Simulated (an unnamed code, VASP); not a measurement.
# Cross-check of Ba4As2O (I4/mmm) between VASP and the unnamed code, part 2 of 2

One calculation is typed for both programs; each brings its own data sets. How far apart do they land? The cell is taken from a series of runs on this material, whose earlier steps may have relaxed, scaled, displaced or heated it; both programs get it as it stands.

VASP 6.6.1 and the unnamed code.

So far: The starting structure; VASP: single point, HSE06.

## 3. The unnamed code: single point, HSE06

Level of this step: the unnamed code beside VASP: Kohn-Sham DFT, plane waves, HSE06 (unnamed code).

The unnamed code runs on its PAW soft_1 files.

The same cell, functional, mesh and smearing now go to the unnamed code.

Contents of input.yaml:

```yaml
crystal:
  lattice:
    - [-2.5496602002, 2.5496602002, 8.5453653907]
    - [2.5496602002, -2.5496602002, 8.5453653907]
    - [2.5496602002, 2.5496602002, -8.5453653907]
  atoms:
    - { symbol: Ba, position: [0.6751605446, 0.6751605446, 0.0] }
    - { symbol: Ba, position: [0.3248394554, 0.3248394554, 0.0] }
    - { symbol: Ba, position: [0.5, 0.0, 0.5] }
    - { symbol: Ba, position: [0.0, 0.5, 0.5] }
    - { symbol: As, position: [0.864422297, 0.864422297, 0.0] }
    - { symbol: As, position: [0.135577703, 0.135577703, 0.0] }
    - { symbol: O, position: [0.5, 0.5, 0.0] }
basis:
  ecutwfc: 420
  xc_grid: 2
hamiltonian:
  xc: hse06
  pseudopotentials: { kind: paw, paw: { folder: soft_1 } }
kpoints:
  mp_grid: { grid: [5, 5, 5] }
scf:
  occupations: { method: fermi_dirac, width: 0.01 }
  max_iter: 150
output:
  forces: true
  stress: true
checkpoint:
  write: "../hse06.run"
  compress: false
  write_wavefunctions: false
  write_every: 100000
```

The run is started by

```sh
dft run input.yaml --threads 4 --pin off --max-ram 15073MiB --backend cpu --events-out ev --progress --plain --runs-dir out
```

Numbers of over 12 decimals in the logs are rounded to 6 here.

Log:

```text
Warning: output.stress: scf.convergence.dr2_threshold = 1e-7 eV (the SCF's general default) is looser than the 7e-10 eV advised for a printed stress (1e-10 eV for each atom of the cell: 7). What an SCF threshold leaves in a stress goes as its square root, and in the free energy as the threshold itself, and one threshold admits the most on a small cell: [figures from the program's tests cut] Set scf.convergence.dr2_threshold to 7e-10 eV or tighter. The threshold is an SCF's pass mark: one that does not reach it within its budget of iterations ends unconverged, or closes short of it on a stop that the run arms, and scf.convergence.dr2_threshold's page says what that costs each kind of run
Warning: output.stress: scf.exx.energy_threshold = 1e-6 eV is looser than the 7e-8 eV advised for a stress under a hybrid functional (1e-8 eV for each atom of the cell: 7). Every SCF of the exchange loop can meet its threshold on dr2 while the loop round them stops early: no threshold on dr2 bounds what that leaves in the stress. Set scf.exx.energy_threshold to 7e-8 eV or tighter. The threshold is the loop's pass mark: a loop that does not reach it within its budget of cycles ends unconverged, and scf.exx.energy_threshold's page has the law
basis.fft_grid_basis auto: the FFT boxes are laid along the combinations [[1, 0, 1], [0, 1, 1], [0, 0, 1]] of the cell's own vectors, 5.099, 5.099 and 9.275 Å long. The dense box has 36×36×64 points. Along the cell's own vectors, as sized, it would have 64×64×64, 3.16 times as many. Of the 16 symmetry operations that the crystal satisfies within crystal.symmetry.tolerance (time reversal apart; of a slab, those that k [...]
Engine: dft, aarch64-unknown-linux-gnu
Pseudopotentials: kind: paw
Pseudopotential: Ba, paw, valence charge 10, recommended cutoff 420 eV (normal), soft_1/Ba.paw
Pseudopotential: As, paw, valence charge 15, recommended cutoff 420 eV (normal), soft_1/As.paw
Pseudopotential: O, paw, valence charge 6, recommended cutoff 420 eV (normal), soft_1/O.paw
Functional definition: HSE06
  parameter a = 0.25
  parameter omega = 0.11/bohr
  exchange = pbe_x - a*pbe_x_sr(omega) + a*exact_x_sr(omega)
  correlation = pbe_c
Crystal: 7 atoms, lattice volume = 222.206 Å³
Basis set: ecut = 420 eV, 4341 PW (Γ), FFT grids on a1+a3, a2+a3, a3, exchange–correlation on 72×72×128 points (8 copies of the dense FFT grid, shifted against one another)
Bands: 46, of which v1, the nominal top of the filled ones, is band 38 counted from 1 (37 counted from 0)
Symmetry: 16 space group operations
Space group: I4/mmm (ITA 139), of the structure as read, at distance tolerance 6.1e-5 Å
k-points: 18 of 125
Non-local potential: Ba, projectors of the file, l = 0: 3, l = 1: 2, l = 2: 2, l = 3: 2
Non-local potential: As, projectors of the file, l = 0: 2, l = 1: 2, l = 2: 3, l = 3: 1
Non-local potential: O, projectors of the file, l = 0: 2, l = 1: 2, l = 2: 1
PAW form: soft (Blöchl's): semilocal exchange-correlation on the pseudo side does not see the compensation charge
PAW frozen core: Ba, regenerated for the run's functional, and the local potential with it (the file was generated under x = pbe(κ = 0.804, μ = 0.219515), c = pbe(β = 0.066725))
PAW frozen core: As, regenerated for the run's functional, and the local potential with it (the file was generated under x = pbe(κ = 0.804, μ = 0.219515), c = pbe(β = 0.066725))
PAW frozen core: O, regenerated for the run's functional, and the local potential with it (the file was generated under x = pbe(κ = 0.804, μ = 0.219515), c = pbe(β = 0.066725))
PAW one-centre angular grid: Ba, 194 points (default); XC on 64 Gauss nodes
PAW one-centre angular grid: As, 590 points (default); XC on 64 Gauss nodes
PAW one-centre angular grid: O, 110 points (default); XC on 96 Gauss nodes
Initial density: superposition of atomic densities (chi_scale 0.1, normalization cell, long waves kept (reshape's long-wave potential 0.16 eV rms))
Initial wavefunctions: pseudopotential atomic-orbital guess
[...]
preconditioner: auto → none  [insulator: Δε(μ)=0.424 eV  Ē_g=10.870 eV  σ=0.010 eV  W_gap=1.00  n_scr=50 (ndim 8)  ℏωp=17.3 eV  f_vac=0.000  D(μ)=0.00/eV (n_scr^D=0)]
iter 3 solved again at ethr=2.44e-4 eV; its pass at ethr=3.05e-3 eV (dr2=1.86e-1 eV) is discarded
SCF iter   3: F=—  HF=-34086.690920 eV  |F-HF|=—  |Δ(HF+E_count)|=   3.60e-1  Δρ=6.40e-3  dr2=1.87e-1  ethr=2.44e-4  ⟨swp⟩=4.6  Hψ=4262  notcnv=0  defer=7
SCF iter   4: F=—  HF=-34086.689900 eV  |F-HF|=—  |Δ(HF+E_count)|=   1.02e-3  Δρ=3.03e-3  dr2=8.53e-2  ethr=2.44e-4  ⟨swp⟩=5.9  Hψ=2347  notcnv=0  defer=7
SCF iter   5: F=—  HF=-34086.687727 eV  |F-HF|=—  |Δ(HF+E_count)|=   2.17e-3  Δρ=1.72e-3  dr2=5.58e-2  ethr=1.12e-4  ⟨swp⟩=5.8  Hψ=2371  notcnv=0  defer=8
SCF iter   6: F=—  HF=-34086.679815 eV  |F-HF|=—  |Δ(HF+E_count)|=   7.91e-3  Δρ=8.01e-4  dr2=8.30e-3  ethr=7.35e-5  ⟨swp⟩=4.7  Hψ=1986  notcnv=0  defer=8
SCF iter   7: F=—  HF=-34086.679025 eV  |F-HF|=—  |Δ(HF+E_count)|=   7.90e-4  Δρ=2.25e-4  dr2=5.81e-4  ethr=1.09e-5  ⟨swp⟩=5.5  Hψ=2121  notcnv=0  defer=5
SCF iter   8: F=-34086.679027 eV  HF=-34086.679043 eV  |F-HF|=1.62e-5  |Δ(HF+E_count)|=   1.79e-5  Δρ=7.02e-5  dr2=2.75e-5  ethr=7.64e-7  ⟨swp⟩=4.8  Hψ=1985  notcnv=0  defer=3
[...]
Frozen-core exchange: fock
SCF iter   1: F=—  HF=-34108.645604 eV  |F-HF|=—  |Δ(HF+E_count)|=         —  Δρ=4.52e-3  dr2=9.24e-2  ethr=3.62e-7  ⟨swp⟩=11.2  Hψ=5038  notcnv=0
preconditioner: auto → none  [insulator: Δε(μ)=1.298 eV  Ē_g=12.050 eV  σ=0.010 eV  W_gap=1.00  n_scr=50 (ndim 8)  ℏωp=16.9 eV  f_vac=0.006  D(μ)=0.00/eV (n_scr^D=0)]
SCF iter   2: F=—  HF=-34108.610888 eV  |F-HF|=—  |Δ(HF+E_count)|=   3.47e-2  Δρ=2.29e-3  dr2=2.58e-2  ethr=3.62e-7  ⟨swp⟩=5.6  Hψ=3560  notcnv=0
SCF iter   3: F=—  HF=-34108.606431 eV  |F-HF|=—  |Δ(HF+E_count)|=   4.46e-3  Δρ=1.30e-3  dr2=6.74e-3  ethr=3.62e-7  ⟨swp⟩=5.0  Hψ=2947  notcnv=0
[...]
SCF iter   5: F=—  HF=-34108.626953 eV  |F-HF|=—  |Δ(HF+E_count)|=   3.66e-4  Δρ=2.67e-4  dr2=3.56e-4  ethr=3.62e-7  ⟨swp⟩=4.0  Hψ=2489  notcnv=0
SCF iter   6: F=—  HF=-34108.626874 eV  |F-HF|=—  |Δ(HF+E_count)|=   7.88e-5  Δρ=5.30e-5  dr2=8.38e-5  ethr=3.62e-7  ⟨swp⟩=4.0  Hψ=1754  notcnv=0
SCF iter   7: F=—  HF=-34108.627521 eV  |F-HF|=—  |Δ(HF+E_count)|=   6.47e-4  Δρ=2.18e-4  dr2=1.77e-4  ethr=8.50e-9  ⟨swp⟩=5.7  Hψ=2889  notcnv=0
SCF iter   8: F=—  HF=-34108.627483 eV  |F-HF|=—  |Δ(HF+E_count)|=   3.78e-5  Δρ=8.04e-5  dr2=2.22e-5  ethr=8.50e-9  ⟨swp⟩=5.4  Hψ=2290  notcnv=0
SCF iter   9: F=-34108.627477 eV  HF=-34108.627478 eV  |F-HF|=8.26e-7  |Δ(HF+E_count)|=   5.59e-6  Δρ=1.50e-5  dr2=2.51e-6  ethr=8.50e-9  ⟨swp⟩=4.9  Hψ=1814  notcnv=0
SCF 2 stopped early in 9 iterations: F = -34108.627477 eV  dr2 = 2.51e-6
  Residual-converged pass: ⟨swp⟩=3.9  Hψ=2291  notcnv=0  max |occ|·‖R‖ = 6.7e-6 eV (tolerance 6.7e-6 eV)  dr2=2.55e-6  dr2_onsite=3.32e-8  max |Δocc| = 0.0e0
hybrid outer 1: dexx = +2.588e-2 eV, tail = 5.35e-5 eV
Exchange kernel: α = 0.2500, screened, ω = 0.2079 Å⁻¹, Wigner–Seitz truncation, v(0) = 1046.8918 eV·Å³, q-mesh 5×5×5, nearest image of the exchange supercell L = 25.50 Å, pair-density grid 36×36×60, without the augmentation charges, whose exchange is taken in its separable form by FFT convolution over the k-point mesh (the finest that the files' search goes to), smooth part of the exact exchange by density-matrix convolution
Frozen-core exchange: fock
SCF iter   1: F=—  HF=-34108.627988 eV  |F-HF|=—  |Δ(HF+E_count)|=         —  Δρ=3.67e-5  dr2=2.06e-6  ethr=3.52e-7  ⟨swp⟩=5.9  Hψ=2067  notcnv=0
preconditioner: auto → none  [insulator: Δε(μ)=1.236 eV  Ē_g=12.045 eV  σ=0.010 eV  W_gap=1.00  n_scr=50 (ndim 8)  ℏωp=16.9 eV  f_vac=0.009  D(μ)=0.00/eV (n_scr^D=0)]
SCF iter   2: F=—  HF=-34108.627989 eV  |F-HF|=—  |Δ(HF+E_count)|=   8.07e-7  Δρ=1.37e-5  dr2=3.68e-7  ethr=1.96e-9  ⟨swp⟩=4.9  Hψ=2413  notcnv=0
SCF iter   3: F=—  HF=-34108.627990 eV  |F-HF|=—  |Δ(HF+E_count)|=   1.01e-6  Δρ=7.78e-6  dr2=7.98e-8  ethr=3.08e-10  ⟨swp⟩=4.4  Hψ=2395  notcnv=0  defer=2
SCF iter   4: F=—  HF=-34108.627990 eV  |F-HF|=—  |Δ(HF+E_count)|=   1.03e-8  Δρ=2.35e-6  dr2=9.31e-9  ethr=9.00e-11  ⟨swp⟩=4.1  Hψ=1827  notcnv=0
SCF iter   5: F=-34108.627990 eV  HF=-34108.627990 eV  |F-HF|=1.56e-9  |Δ(HF+E_count)|=   1.71e-8  Δρ=9.20e-7  dr2=2.03e-9  ethr=9.63e-12  ⟨swp⟩=5.6  Hψ=2258  notcnv=0  defer=9
SCF 3 converged in 5 iterations: F = -34108.627990 eV  dr2 = 2.03e-9
  Residual-converged pass: ⟨swp⟩=3.1  Hψ=1981  notcnv=0  max |occ|·‖R‖ = 8.3e-7 eV (tolerance 8.3e-7 eV)  dr2=2.03e-9  dr2_onsite=3.96e-10  max |Δocc| = 0.0e0
hybrid outer 2: dexx = +1.368e-6 eV, tail = 2.21e-8 eV, Δε = 2.52e-3 eV (about 5.78e-5 eV left of the loop's levels), ΔF = 1.47e-3 eV/Å (tail 4.08e-4)
hybrid SCF converged: 2 outer / 14 inner (+8 warm-up), last move |dexx| = 1.37e-6 eV, tail = 2.21e-8 eV
Stability not checked: this state was not tested for a lower state beside it, because the functional holds exact exchange (a hybrid, or Hartree-Fock), whose exchange loop this test does not read (fock_operator; see scf.lower_state_search)
Free energy (F): -34108.627991 eV
Frozen-core exchange: fock
Harris-Foulkes:  -34108.627991 eV  (|F-HF|=1.56e-9)
Internal energy: -34108.627991 eV  (E = F + TS)
E sigma→0 (E₀):  -34108.627991 eV
Fermi energy:    8.604805 eV
--- Per-component energies (eV) ---
  E_band       = -806.137239
  E_kinetic    = 1004.646228
  E_local      = -6491.524013  (includes V_loc(G=0)·N_el)
  E_nonlocal   = -366.476331
  E_hartree    = 3194.550154
  E_xc         = -808.783038
  E_vxc        = -607.644942  (∫ρ·V_xc dr)
  E_exx        = -217.133030  (= α·E_x^exact, valence–valence)
  E_paw        = -24971.901947  (= ΣΔE_a)
  E_vpaw       = -299.976048  (= ΣTr[D̂ρ^β])
  E_aug_tail   = 0.000724  (compensation charges beyond the density's cutoff)
  E_ewald      = -5449.866680
  E_core_change = -2.140057  (= ΣΔE_core)
  E_smearing   = -0.000000  (= −TS)
  E_closure    = 0.000001  (closes the sum)
  Σ components = -34108.627991   (vs F -34108.627991, Δ=0.00e0)
--- Forces (eV/Å), atoms counted from 1 ---
  atom   1  Ba     0.00000000    -0.00000000     0.02823839
  atom   2  Ba    -0.00000000     0.00000000    -0.02823839
  atom   3  Ba    -0.00000000     0.00000000    -0.00000000
  atom   4  Ba    -0.00000000    -0.00000000    -0.00000000
  atom   5  As     0.00000000     0.00000000    -0.04882464
  atom   6  As    -0.00000000     0.00000000     0.04882464
  atom   7  O      0.00000000    -0.00000000     0.00000000
  max |Σ_I F_I| component: 2.08e-17 eV/Å
--- Stress (GPa, compression-positive) ---
        1.481242      -0.000000       0.000000
       -0.000000       1.481242      -0.000000
        0.000000      -0.000000       1.643866
  P = ⅓ Tr σ = 1.5354 GPa (15.354 kbar)
--- Band table (eV; the first three rows and the last of 18) ---
  k-point 0: bands = [... 34 lower, 7.1763, 7.7357, 7.8321, 7.8321, 9.6719]
  k-point 1: bands = [... 34 lower, 6.7579, 7.2439, 7.2520, 7.6077, 9.8769]
  k-point 2: bands = [... 34 lower, 7.0198, 7.2056, 7.2998, 7.3839, 10.2609]
  k-point 17: bands = [... 34 lower, 6.8718, 7.1173, 7.7124, 7.8185, 9.8428]
  guard bands above this table: 7 of the run's 46 bands. The solve was not asked for them (output.publish_guard_bands: true or output.eigenvalues: true publishes all)
```

Elapsed: 3 min, on 4 threads of Arm Neoverse V1, shared host; peak memory 8.4 GiB.

Reading the cycles: dr2 is the Hartree energy of the density residual (eV), the measure of convergence; HF is the Harris–Foulkes estimate of the energy, which meets the free energy F at convergence.

The run ends at a pressure of 1.54 GPa, with forces up to 0.049 eV/Å.

## 4. Side by side

Known differences besides the potentials themselves: exact exchange at q = 0 is treated differently, which shows on coarse meshes; VASP keeps PBE cores, the unnamed code makes them for the functional; the data sets hold 76 valence electrons in the unnamed code (on its PAW soft_1 files) and 56 in VASP; the cutoff is 420 eV in the unnamed code and 520 eV in VASP; VASP takes a coarser grid for exact exchange (PRECFOCK = Fast). Total energies have different zeros and are not compared.

The two programs side by side:

| quantity | unnamed code | VASP | difference |
| --- | --- | --- | --- |
| pressure (GPa) | 1.54 | 2.44 | -0.91 |
| gap on the k mesh (eV) | 1.235 | 1.181 | +0.055 |

Forces (eV/Å; atoms numbered as in POSCAR):

| atom | unnamed code x, y, z | VASP x, y, z |
| --- | --- | --- |
| Ba1 | 0.000, 0.000, 0.028 | 0.000, 0.000, 0.039 |
| Ba2 | 0.000, 0.000, -0.028 | 0.000, 0.000, -0.039 |
| Ba3 | 0.000, 0.000, 0.000 | 0.000, 0.000, 0.000 |
| Ba4 | 0.000, 0.000, 0.000 | 0.000, 0.000, 0.000 |
| As5 | 0.000, 0.000, -0.049 | 0.000, 0.000, -0.052 |
| As6 | 0.000, 0.000, 0.049 | 0.000, 0.000, 0.052 |
| O7 | 0.000, 0.000, 0.000 | 0.000, 0.000, 0.000 |

The forces differ by 3.4 meV/Å r.m.s., which is 16.8 % of the r.m.s. force of 0.020 eV/Å (both taken over all components). A gap on the mesh is an upper bound, since the band edges may lie between its points.

## 5. Outcome

| Property | Result |
| --- | --- |
| difference in gap on the k mesh (single point, HSE06) | 0.055 eV |
| difference in pressure (single point, HSE06) | -0.91 GPa |

In words: The difference in pressure is -0.91 GPa (single point, HSE06), within the 1 GPa picked in this series as the mark of a large difference. The data sets hold unlike numbers of valence electrons (76 in the unnamed code and 56 in VASP), so part of the differences may come from the potentials. Such differences can come from data sets, numerical settings and the points named under the comparisons, not from the functional's error against experiment.

[Lines on the potential files, build, host, timing and source positions are cut from VASP's logs without a mark.]

[Logs are printed without paths, hosts, clocks, repeated set-up lines and the standing remarks that a program may print on its own settings, such as how far it seeks lower states.]

[Hosts, paths, dates, database ids (printed as entryN), source tags and the programs' standing remarks are cut or masked in the printed files.]

[VASP runs that did not converge can be left out without a line of their own.]
